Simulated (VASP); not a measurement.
A run of VASP 6.6.1:

INCAR

```
ALGO = Normal
EDIFF = 1E-7
ENCUT = 520
GGA = PE
ISIF = 2
ISMEAR = -1
LASPH = True
LCHARG = False
LREAL = False
LWAVE = False
NBANDS = 64
NELM = 100
PREC = Accurate
SIGMA = 0.05
```

File KPOINTS:

```
k-points
0
Gamma
  2 2 2
```

The input POSCAR:

```
LiTi2O4
1.0
    0.0000000000      4.2399180000      4.2399180000
    4.2399180000      0.0000000000      4.2399180000
    4.2399180000      4.2399180000      0.0000000000
Li Ti O
2 4 8
Direct
    0.7242828753      0.6984333188      0.7687648676
    0.5146325943      0.6064268224      0.4616598717
    0.1496373279      0.1108629931      0.1615007649
    0.0514042960      0.1483637184      0.6745767253
    0.1010750680      0.7009215744      0.1573733266
    0.5652703661      0.2150041581      0.1434933411
    0.3595116698      0.9246641091      0.8534599018
    0.3519525613      0.4324258158      0.3744294111
    0.9391808993      0.3167632016      0.3956326514
    0.8892978591      0.9270344379      0.3458675380
    0.8807363727      0.8712786427      0.9151710009
    0.3685802414      0.9431196547      0.3856796287
    0.3827904219      0.4456925818      0.9072109413
    0.8794863486      0.3345465643      0.9260910235
```

Potentials or basis: VASP PAW PBE potentials, release 64 (Li_sv, Ti_sv, O).

Command:

```sh
$ cat potpaw_PBE.64/Li_sv/POTCAR potpaw_PBE.64/Ti_sv/POTCAR potpaw_PBE.64/O/POTCAR > POTCAR
$ mpirun -np 1 vasp_std > vasp.out
```

Hardware: 1 thread of Intel(R) Xeon(R) 6975P-C (Granite Rapids), with other jobs on the host.

Q: How long does it take, and how much memory?

A: Run time: 80 s on 1 thread of Intel(R) Xeon(R) 6975P-C (Granite Rapids), on a shared host, peak memory 0.34 GiB. Counts: scf iterations 21, k points 8.
